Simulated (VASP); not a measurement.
# MnSb: structure and properties in VASP, part 3 of 6

Aim: relax MnSb, then compute properties on the relaxed cell. The start is a cell from a database of measured crystal structures.

VASP 6.6.1, plane waves and PAW; the level of theory is named at each step.

Still holding for the runs below: The k-mesh is coarse for a metal.

So far, largest spin moment in the PAW sphere (μB): step 2 (magnetic order: ferromagnetic) 3.77; step 3 (magnetic order: antiferromagnetic within the cell) 3.76; step 4 (magnetic order: antiferromagnetic, q = (0, 0, 1/2)) 3.79; step 5 (magnetic order: antiferromagnetic, q = (1/2, 1/2, 1/2)) 3.77.

### 6. Magnetic order: antiferromagnetic, q = (1/2, 1/2, 0)

Level of this step: SCAN, spin-polarised from an antiferromagnetic start; plane waves and PAW (Mn_pv, Sb) (VASP).

Next, a pattern with opposite moments, which needs a doubled cell; q is given in the reciprocal vectors of the primitive cell.

INCAR

```
SYSTEM = MnSb
PREC = Accurate
ENCUT = 400
EDIFF = 1E-06
NELM = 100
ISMEAR = 0
SIGMA = 0.05
LREAL = .FALSE.
ALGO = Normal
METAGGA = SCAN
LASPH = .TRUE.
NBANDS = 48
ISPIN = 2
MAGMOM = 4 -4 4 -4 0 0 0 0
LMAXMIX = 4
LORBIT = 11
LWAVE = .FALSE.
LCHARG = .FALSE.
KPAR = 8
ISIF = 2
```

POSCAR

```
MnSb
1.0
    8.2400000000      0.0000000000      0.0000000000
    2.0600000000      3.5680246636      0.0000000000
    0.0000000000      0.0000000000      5.7840000000
Mn Sb
4 4
Direct
    0.0000000000      0.0000000000      0.0000000000
    0.5000000000      0.0000000000      0.0000000000
    0.0000000000      0.0000000000      0.5000000000
    0.5000000000      0.0000000000      0.5000000000
    0.8333333333      0.6666666667      0.2500000000
    0.3333333333      0.6666666667      0.2500000000
    0.1666666667      0.3333333333      0.7500000000
    0.6666666667      0.3333333333      0.7500000000
```

KPOINTS

```
Automatic mesh
0
Gamma
6 6 4
0 0 0
```

PAW data sets: Mn_pv and Sb (PBE family, release 64).

Run with:

```sh
$ mpirun -np 8 vasp_std
```

What it wrote:

```text
[... set-up lines as in an earlier step ...]
 entering main loop
       N       E                     dE             d eps       ncg     rms          rms(c)
DAV:   1     0.491072415590E+03    0.49107E+03   -0.34025E+04 10848   0.130E+03
DAV:   2    -0.184837533412E+03   -0.67591E+03   -0.64963E+03 10064   0.399E+02
DAV:   3    -0.235460413508E+03   -0.50623E+02   -0.48950E+02 11600   0.117E+02
DAV:   4    -0.237066138523E+03   -0.16057E+01   -0.15976E+01 10720   0.198E+01
DAV:   5    -0.237098419395E+03   -0.32281E-01   -0.32270E-01 11120   0.343E+00    0.210E+01
DAV:   6    -0.226584144648E+03    0.10514E+02   -0.77873E+01 11200   0.703E+01    0.262E+01
DAV:   7    -0.223383199688E+03    0.32009E+01   -0.19657E+01 10464   0.365E+01    0.797E+00
DAV:   8    -0.223952308852E+03   -0.56911E+00   -0.30911E+00 10632   0.780E+00    0.496E+00
DAV:   9    -0.223867684837E+03    0.84624E-01   -0.13670E+00  9472   0.817E+00    0.297E+00
DAV:  10    -0.223930430138E+03   -0.62745E-01   -0.28029E-01  9760   0.333E+00    0.140E+00
DAV:  11    -0.223960827213E+03   -0.30397E-01   -0.92395E-02  9896   0.163E+00    0.558E-01
DAV:  12    -0.223964289462E+03   -0.34622E-02   -0.11781E-02 10448   0.536E-01    0.316E-01
DAV:  13    -0.223964746655E+03   -0.45719E-03   -0.15746E-03 10832   0.189E-01    0.219E-01
DAV:  14    -0.223964725160E+03    0.21495E-04   -0.94552E-04  9552   0.164E-01    0.847E-02
DAV:  15    -0.223964660842E+03    0.64318E-04   -0.76629E-04  9408   0.147E-01    0.203E-02
DAV:  16    -0.223964648487E+03    0.12355E-04   -0.86602E-05  8800   0.482E-02    0.111E-02
DAV:  17    -0.223964640691E+03    0.77962E-05   -0.12369E-05  9608   0.178E-02    0.688E-03
DAV:  18    -0.223964650060E+03   -0.93699E-05   -0.42885E-06  9072   0.107E-02    0.477E-03
DAV:  19    -0.223964642611E+03    0.74489E-05   -0.13636E-06  5408   0.664E-03    0.213E-03
DAV:  20    -0.223964645395E+03   -0.27836E-05   -0.39388E-07  4912   0.322E-03    0.710E-04
DAV:  21    -0.223964645168E+03    0.22699E-06   -0.82768E-08  4832   0.157E-03
   1 F= -.22396465E+03 E0= -.22396088E+03  d E =-.753604E-02  mag=     0.0000
```

The job ended after 4.3 min (8 MPI ranks of AMD EPYC 9R45, shared host; peak memory 4.3 GiB).

OUTCAR, selected parts (step 6):

```text
   k-points           NKPTS =     48   k-points in BZ     NKDIM =     48   number of bands    NBANDS=     48

   ENCUT  =  400.0 eV  29.40 Ry    5.42 a.u.  13.44  6.72  9.43*2*pi/ulx,y,z

   NELECT =      72.0000    total number of electrons

 E-fermi :   7.7982

 spin component 1
 k-point     1 :       0.0000    0.0000    0.0000
  band No.  band energies     occupation
    ...
     31       5.5887      1.00000
     32       5.8186      1.00000
     33       6.8340      1.00000
     34       7.2950      1.00000
     35       7.7119      0.99270
     36       8.1696      0.00000
     37       8.1797      0.00000
     38       8.2252      0.00000
     39       8.7906      0.00000
     40       8.9357      0.00000
    ...

 k-point     2 :       0.1667    0.0000    0.0000
  band No.  band energies     occupation
    ...
     32       5.9323      1.00000
     33       6.8926      1.00000
     34       7.0937      1.00000
     35       7.3306      1.00000
     36       7.6497      0.99999
     37       8.1272      0.00000
     38       8.7146      0.00000
     39       8.8967      0.00000
     40       8.9261      0.00000
     41       9.1919      0.00000
    ...

  Total       -2.1818761     -2.0111275     -1.5707660      0.1478726      0.0000000     -0.0000000
  in kB      -20.5568857    -18.9481516    -14.7992172      1.3932046      0.0000000     -0.0000000
  external PRESSURE =     -18.1014181 kB  Pullay stress =       0.0000000 kB

 POSITION                                       TOTAL-FORCE (eV/Angst)
 -----------------------------------------------------------------------------------
      0.00000      0.00000      0.00000        -0.000000      0.000000     -0.000000
      4.12000      0.00000      0.00000        -0.000000      0.000000     -0.000000
      0.00000      0.00000      2.89200        -0.000000      0.000000     -0.000000
      4.12000      0.00000      2.89200        -0.000000      0.000000     -0.000000
      8.24000      2.37868      1.44600         0.053726     -0.031019      0.000000
      4.12000      2.37868      1.44600         0.053726     -0.031019      0.000000
      2.06000      1.18934      4.33800        -0.053726      0.031019     -0.000000
      6.18000      1.18934      4.33800        -0.053726      0.031019     -0.000000
 -----------------------------------------------------------------------------------
    total drift:                                0.000000      0.000000     -0.000000

  FREE ENERGIE OF THE ION-ELECTRON SYSTEM (eV)
  ---------------------------------------------------
  free  energy   TOTEN  =      -223.9646451681 eV

  energy  without entropy=     -223.9571091278  energy(sigma->0) =     -223.96087715

 magnetization (x)
# of ion       s       p       d       tot
------------------------------------------
    1        0.031   0.034   3.634   3.699
    2       -0.031  -0.034  -3.634  -3.699
    3        0.031   0.034   3.634   3.699
    4       -0.031  -0.034  -3.634  -3.699
    5        0.009  -0.039   0.001  -0.029
    6       -0.009   0.039  -0.001   0.029
    7        0.009  -0.039   0.001  -0.029
    8       -0.009   0.039  -0.001   0.029
--------------------------------------------------
tot          0.000   0.000   0.000   0.000

[... 2 parts as in an earlier step ...]

[... 13 further parts left out ...]
```

Numbers from this step:

```
SCF cycles              : 21
irreducible k-points    : 48
symmetry operations     : 8
free energy (TOTEN)     : -223.9646 eV
energy at zero smearing : -223.9609 eV
Fermi energy            : 7.798 eV
pressure                : -1.810 GPa
```

Spin moment in the PAW sphere by atom:

| atom | spin moment in the PAW sphere (μB) |
| --- | --- |
| Mn1 | 3.70 |
| Mn2 | -3.70 |
| Mn3 | 3.70 |
| Mn4 | -3.70 |
| Sb5 | -0.03 |
| Sb6 | 0.03 |
| Sb7 | -0.03 |
| Sb8 | 0.03 |

Force by atom:

| atom | x (eV/Å) | y (eV/Å) | z (eV/Å) | size |
| --- | --- | --- | --- | --- |
| Mn1 | 0.0000 | 0.0000 | 0.0000 | 0.0000 |
| Mn2 | 0.0000 | 0.0000 | 0.0000 | 0.0000 |
| Mn3 | 0.0000 | 0.0000 | 0.0000 | 0.0000 |
| Mn4 | 0.0000 | 0.0000 | 0.0000 | 0.0000 |
| Sb5 | 0.0537 | -0.0310 | 0.0000 | 0.0620 |
| Sb6 | 0.0537 | -0.0310 | 0.0000 | 0.0620 |
| Sb7 | -0.0537 | 0.0310 | 0.0000 | 0.0620 |
| Sb8 | -0.0537 | 0.0310 | 0.0000 | 0.0620 |

The energy lies +73.7 meV an atom from the first pattern. The run ends antiferromagnetic with a largest moment of 3.70 μB, and the mesh shows no gap.

### 7. The orders side by side

This step: collinear orders at SCAN; plane waves and PAW (VASP 6.6.1).

This step runs nothing: it gathers the runs above.

Patterns, by row:

| start | atoms | energy less that of the first (meV/atom) | largest site moment (μB) | end state |
| --- | --- | --- | --- | --- |
| ferromagnetic | 4 | 0 | 3.77 | ferromagnetic |
| antiferromagnetic within the cell | 4 | 72.7 | 3.76 | antiferromagnetic |
| antiferromagnetic, q = (0, 0, 1/2) | 8 | 31 | 3.79 | antiferromagnetic |
| antiferromagnetic, q = (1/2, 1/2, 1/2) | 8 | 62.7 | 3.77 | antiferromagnetic |
| antiferromagnetic, q = (1/2, 1/2, 0) | 8 | 73.7 | 3.7 | antiferromagnetic |

The session goes on in the lowest magnetic state found: ferromagnetic. The next one lies 31.0 meV an atom higher.

### 8. Relaxing cell and atoms (SCAN)

This step: SCAN, spin-polarised from a ferromagnetic start; plane waves and PAW (Mn_pv, Sb) (VASP 6.6.1).

System of this step: MnSb. It takes space group P6_3/mmc (No. 194, hexagonal). The conventional cell has a = 4.120 Å, b = 4.120 Å, c = 5.784 Å, α = 90.00°, β = 90.00°, γ = 120.00°. Nearest to Mn lie 6 Sb at 2.78 Å and 2 Mn at 2.89 Å. Nearest to Sb lie 6 Mn at 2.78 Å. Farther neighbours are not listed.

Properties are meant for the cell that this level of theory prefers, so cell and atoms are relaxed first (ISIF = 3) until forces and stress are small; EDIFFG sets the threshold.

Changes to INCAR since step 6:

```diff
@@ -11,5 +11,5 @@
 LASPH = .TRUE.
-NBANDS = 48
+NBANDS = 31
 ISPIN = 2
-MAGMOM = 4 -4 4 -4 0 0 0 0
+MAGMOM = 3.77 3.77 -0.16 -0.16
 LMAXMIX = 4
@@ -19,2 +19,5 @@
 KPAR = 8
-ISIF = 2
+IBRION = 2
+NSW = 60
+ISIF = 3
+EDIFFG = -0.01
```

POSCAR

```
MnSb
1.0
    4.1200000000      0.0000000000      0.0000000000
   -2.0600000000      3.5680246636      0.0000000000
    0.0000000000      0.0000000000      5.7840000000
Mn Sb
2 2
Direct
    0.0000000000      0.0000000000      0.0000000000
    0.0000000000      0.0000000000      0.5000000000
    0.3333333333      0.6666666667      0.2500000000
    0.6666666667      0.3333333333      0.7500000000
```

KPOINTS is that of step 6.

Run with:

```sh
$ mpirun -np 8 vasp_std
```

What it wrote:

```text
[... set-up lines as in an earlier step ...]
 entering main loop
       N       E                     dE             d eps       ncg     rms          rms(c)
DAV:   1     0.204043079326E+03    0.20404E+03   -0.16800E+04  2948   0.986E+02
DAV:   2    -0.103439668032E+03   -0.30748E+03   -0.29368E+03  2779   0.313E+02
DAV:   3    -0.118634133903E+03   -0.15194E+02   -0.14951E+02  3089   0.803E+01
DAV:   4    -0.118896214562E+03   -0.26208E+00   -0.26184E+00  2814   0.105E+01
DAV:   5    -0.118902794587E+03   -0.65800E-02   -0.65800E-02  3082   0.180E+00    0.148E+01
DAV:   6    -0.113769816036E+03    0.51330E+01   -0.25118E+01  2807   0.516E+01    0.190E+01
DAV:   7    -0.112080656796E+03    0.16892E+01   -0.58693E+00  2737   0.261E+01    0.573E+00
DAV:   8    -0.112256531883E+03   -0.17588E+00   -0.74505E-01  2682   0.535E+00    0.373E+00
DAV:   9    -0.112221152365E+03    0.35380E-01   -0.44734E-01  2625   0.525E+00    0.209E+00
DAV:  10    -0.112262267911E+03   -0.41116E-01   -0.88198E-02  2737   0.230E+00    0.101E+00
DAV:  11    -0.112275746633E+03   -0.13479E-01   -0.19229E-02  2801   0.986E-01    0.315E-01
DAV:  12    -0.112275846927E+03   -0.10029E-03   -0.58574E-03  2604   0.457E-01    0.169E-01
DAV:  13    -0.112276030529E+03   -0.18360E-03   -0.99000E-04  2639   0.184E-01    0.993E-02
DAV:  14    -0.112276141037E+03   -0.11051E-03   -0.79609E-04  2604   0.172E-01    0.523E-02
DAV:  15    -0.112276017186E+03    0.12385E-03   -0.20943E-04  2660   0.863E-02    0.777E-03
DAV:  16    -0.112276020479E+03   -0.32925E-05   -0.18838E-05  2877   0.261E-02    0.466E-03
DAV:  17    -0.112276025140E+03   -0.46613E-05   -0.42295E-06  2643   0.112E-02    0.206E-03
DAV:  18    -0.112276024425E+03    0.71501E-06   -0.10434E-06  1931   0.566E-03
   1 F= -.11227602E+03 E0= -.11227534E+03  d E =-.112276E+03  mag=     7.3198
 curvature:   0.00 expect dE= 0.000E+00 dE for cont linesearch  0.000E+00
 trial: gam= 0.00000 g(F)=  0.152E-45 g(S)=  0.172E-01 ort = 0.000E+00 (trialstep = 0.100E+01)
 search vector abs. value=  0.172E-01
 bond charge predicted
       N       E                     dE             d eps       ncg     rms          rms(c)
DAV:   1    -0.112543522633E+03   -0.26750E+00   -0.36029E+00  2898   0.187E+01    0.497E+00
DAV:   2    -0.112382579279E+03    0.16094E+00   -0.14846E+00  2814   0.135E+01    0.512E+00
DAV:   3    -0.112304840433E+03    0.77739E-01   -0.24124E-01  2751   0.514E+00    0.929E-01
DAV:   4    -0.112289768986E+03    0.15071E-01   -0.59313E-02  2674   0.151E+00    0.647E-01
DAV:   5    -0.112286165376E+03    0.36036E-02   -0.24025E-02  2688   0.136E+00    0.324E-01
DAV:   6    -0.112286294813E+03   -0.12944E-03   -0.14707E-03  2757   0.327E-01    0.171E-01
DAV:   7    -0.112286447806E+03   -0.15299E-03   -0.30656E-04  2781   0.123E-01    0.691E-02
DAV:   8    -0.112286228291E+03    0.21952E-03   -0.10014E-04  2730   0.674E-02    0.236E-02
DAV:   9    -0.112286237181E+03   -0.88908E-05   -0.16678E-05  2660   0.288E-02    0.995E-03
DAV:  10    -0.112286212068E+03    0.25114E-04   -0.33074E-06  2742   0.109E-02    0.437E-03
DAV:  11    -0.112286201018E+03    0.11050E-04   -0.93028E-07  1676   0.561E-03    0.150E-03
DAV:  12    -0.112286200593E+03    0.42480E-06   -0.17169E-07  1337   0.240E-03
   2 F= -.11228620E+03 E0= -.11228556E+03  d E =-.101762E-01  mag=     7.3175
[...]
3 F= -.11228638E+03 E0= -.11228572E+03  d E =-.103561E-01  mag=     7.3165
[...]
4 F= -.11228973E+03 E0= -.11228911E+03  d E =-.335080E-02  mag=     7.3183
 trial-energy change:   -0.003351  1 .order   -0.003383   -0.006416   -0.000350
 step:   1.0766(harm=  1.0745)  dis= 0.00000  next Energy=  -112.289742 (dE=-0.336E-02)
 bond charge predicted
       N       E                     dE             d eps       ncg     rms          rms(c)
DAV:   1    -0.112289847375E+03   -0.11655E-03   -0.32034E-03  2968   0.391E-01    0.834E-02
DAV:   2    -0.112289712958E+03    0.13442E-03   -0.34556E-04  2872   0.190E-01    0.734E-02
DAV:   3    -0.112289770922E+03   -0.57963E-04   -0.57144E-05  2744   0.819E-02    0.321E-02
DAV:   4    -0.112289744778E+03    0.26144E-04   -0.18380E-05  2722   0.315E-02    0.138E-02
DAV:   5    -0.112289747127E+03   -0.23494E-05   -0.85113E-06  2933   0.253E-02    0.490E-03
DAV:   6    -0.112289743033E+03    0.40944E-05   -0.65461E-07  1351   0.577E-03    0.313E-03
DAV:   7    -0.112289731834E+03    0.11199E-04   -0.17451E-07  1302   0.284E-03    0.929E-04
DAV:   8    -0.112289731977E+03   -0.14342E-06   -0.53736E-08  1302   0.159E-03
   5 F= -.11228973E+03 E0= -.11228911E+03  d E =-.335149E-02  mag=     7.3184
 curvature:  -0.70 expect dE=-0.110E-04 dE for cont linesearch -0.963E-07
 trial: gam=-0.01642 g(F)=  0.335E-45 g(S)=  0.157E-04 ort =-0.337E-04 (trialstep = 0.103E+01)
 search vector abs. value=  0.190E-04
 reached required accuracy - stopping structural energy minimisation
```

Elapsed: 2.7 min, on 8 MPI ranks; peak memory 2.1 GiB; 21 min of CPU time.

OUTCAR, selected parts (step 8):

```text
   NELECT =      36.0000    total number of electrons

 E-fermi :   8.0961

 spin component 1
 k-point     1 :       0.0000    0.0000    0.0000
  band No.  band energies     occupation
    ...
     15       4.5666      1.00000
     16       4.5668      1.00000
     17       5.3245      1.00000
     18       5.3246      1.00000
     19       6.7905      1.00000
     20       8.3332      0.00000
     21       8.3332      0.00000
     22      10.0344      0.00000
     23      10.0345      0.00000
     24      10.8185      0.00000
    ...

 k-point     2 :       0.1667    0.0000    0.0000
  band No.  band energies     occupation
    ...
     17       5.2761      1.00000
     18       5.3233      1.00000
     19       6.4324      1.00000
     20       6.7009      1.00000
     21       7.3945      1.00000
     22       8.8504      0.00000
     23      10.5105      0.00000
     24      10.5965      0.00000
     25      12.3147      0.00000
     26      13.2047      0.00000
    ...

  Total        0.0166335      0.0166335      0.0273441      0.0000000      0.0000000      0.0000000
  in kB        0.3191569      0.3191569      0.5246674      0.0000000      0.0000000      0.0000000
  external PRESSURE =       0.3876604 kB  Pullay stress =       0.0000000 kB

 POSITION                                       TOTAL-FORCE (eV/Angst)
 -----------------------------------------------------------------------------------
     -2.06491      3.57653      0.00000         0.000000      0.000000      0.000000
     -2.06491      3.57653      2.82661         0.000000     -0.000000      0.000000
     -0.00000      2.38436      1.41330         0.000000      0.000000     -0.000000
      2.06491      1.19218      4.23991        -0.000000     -0.000000      0.000000
 -----------------------------------------------------------------------------------
    total drift:                               -0.000000      0.000000     -0.000000

  FREE ENERGIE OF THE ION-ELECTRON SYSTEM (eV)
  ---------------------------------------------------
  free  energy   TOTEN  =      -112.2897319772 eV

  energy  without entropy=     -112.2884887606  energy(sigma->0) =     -112.28911037

 reached required accuracy - stopping structural energy minimisation

 magnetization (x)
# of ion       s       p       d       tot
------------------------------------------
    1        0.042   0.038   3.663   3.743
    2        0.042   0.038   3.663   3.743
    3        0.016  -0.174   0.005  -0.153
    4        0.016  -0.174   0.005  -0.153
--------------------------------------------------
tot          0.118  -0.272   7.335   7.181

[... 8 parts as in an earlier step ...]

[... 14 further parts left out ...]
```

The magnetic order is the lowest of the few collinear ones that converged above; longer or canted patterns were not tried. The run keeps the 24 symmetry operations of its start, so it cannot find a distortion of lower symmetry.

Relaxation path:

| step | energy less that of the first step (eV) | largest force (eV/Å) | pressure (GPa) | volume (Å³) |
| --- | --- | --- | --- | --- |
| 1 | 0.0000 | 0.0000 | -1.00 | 85.03 |
| 2 | -0.0102 | 0.0000 | 0.36 | 83.40 |
| 3 | -0.0104 | 0.0000 | 0.47 | 83.27 |
| 4 | -0.0137 | 0.0000 | 0.06 | 83.49 |
| 5 | -0.0137 | 0.0000 | 0.04 | 83.50 |

| conventional cell, symmetrised | before | after | change |
| --- | --- | --- | --- |
| a (Å) | 4.120 | 4.130 | +0.2 % |
| b (Å) | 4.120 | 4.130 | +0.2 % |
| c (Å) | 5.784 | 5.653 | -2.3 % |
| volume (Å³/atom) | 21.26 | 20.88 | -1.8 % |

Final coordinates:

```
Mn Sb
1.0
     4.12983    0.00000    0.00000
    -2.06491    3.57653    0.00000
     0.00000    0.00000    5.65322
Mn Sb
2 2
Cartesian
  0.0000 0.0000 0.0000
  0.0000 0.0000 2.8266
  0.0000 2.3844 1.4133
  2.0649 1.1922 4.2399
```

Numbers from this step:

```
electrons                                         : 36
bands                                             : 31
irreducible k-points                              : 21
symmetry operations                               : 24
free energy (TOTEN)                               : -112.2897 eV
energy at zero smearing                           : -112.2891 eV
Fermi energy                                      : 8.096 eV
pressure                                          : 0.03877 GPa
moment of the cell, from the last line of the log : 7.318 μB
SCF cycles over all ionic steps                   : 62
```

Spin moment in the PAW sphere by atom:

| atom | spin moment in the PAW sphere (μB) |
| --- | --- |
| Mn1 | 3.74 |
| Mn2 | 3.74 |
| Sb3 | -0.15 |
| Sb4 | -0.15 |

It ends with forces that vanish by symmetry and a pressure of 0.04 GPa.

(Part 3 of 6 ends here.)

[Lines on the potential files, build, host, timing and source positions are cut from VASP's logs without a mark.]

[Logs are printed without paths, hosts, clocks, repeated set-up lines and the standing remarks that a program may print on its own settings, such as how far it seeks lower states.]

[Hosts, paths, dates, database ids (printed as entryN), source tags and the programs' standing remarks are cut or masked in the printed files.]

[A measured line is paired with the nearest computed mode of its activity, which favours agreement.]

[In band tables of VASP the shares of atoms and orbitals are scaled to a sum of 1 inside the atoms' spheres.]
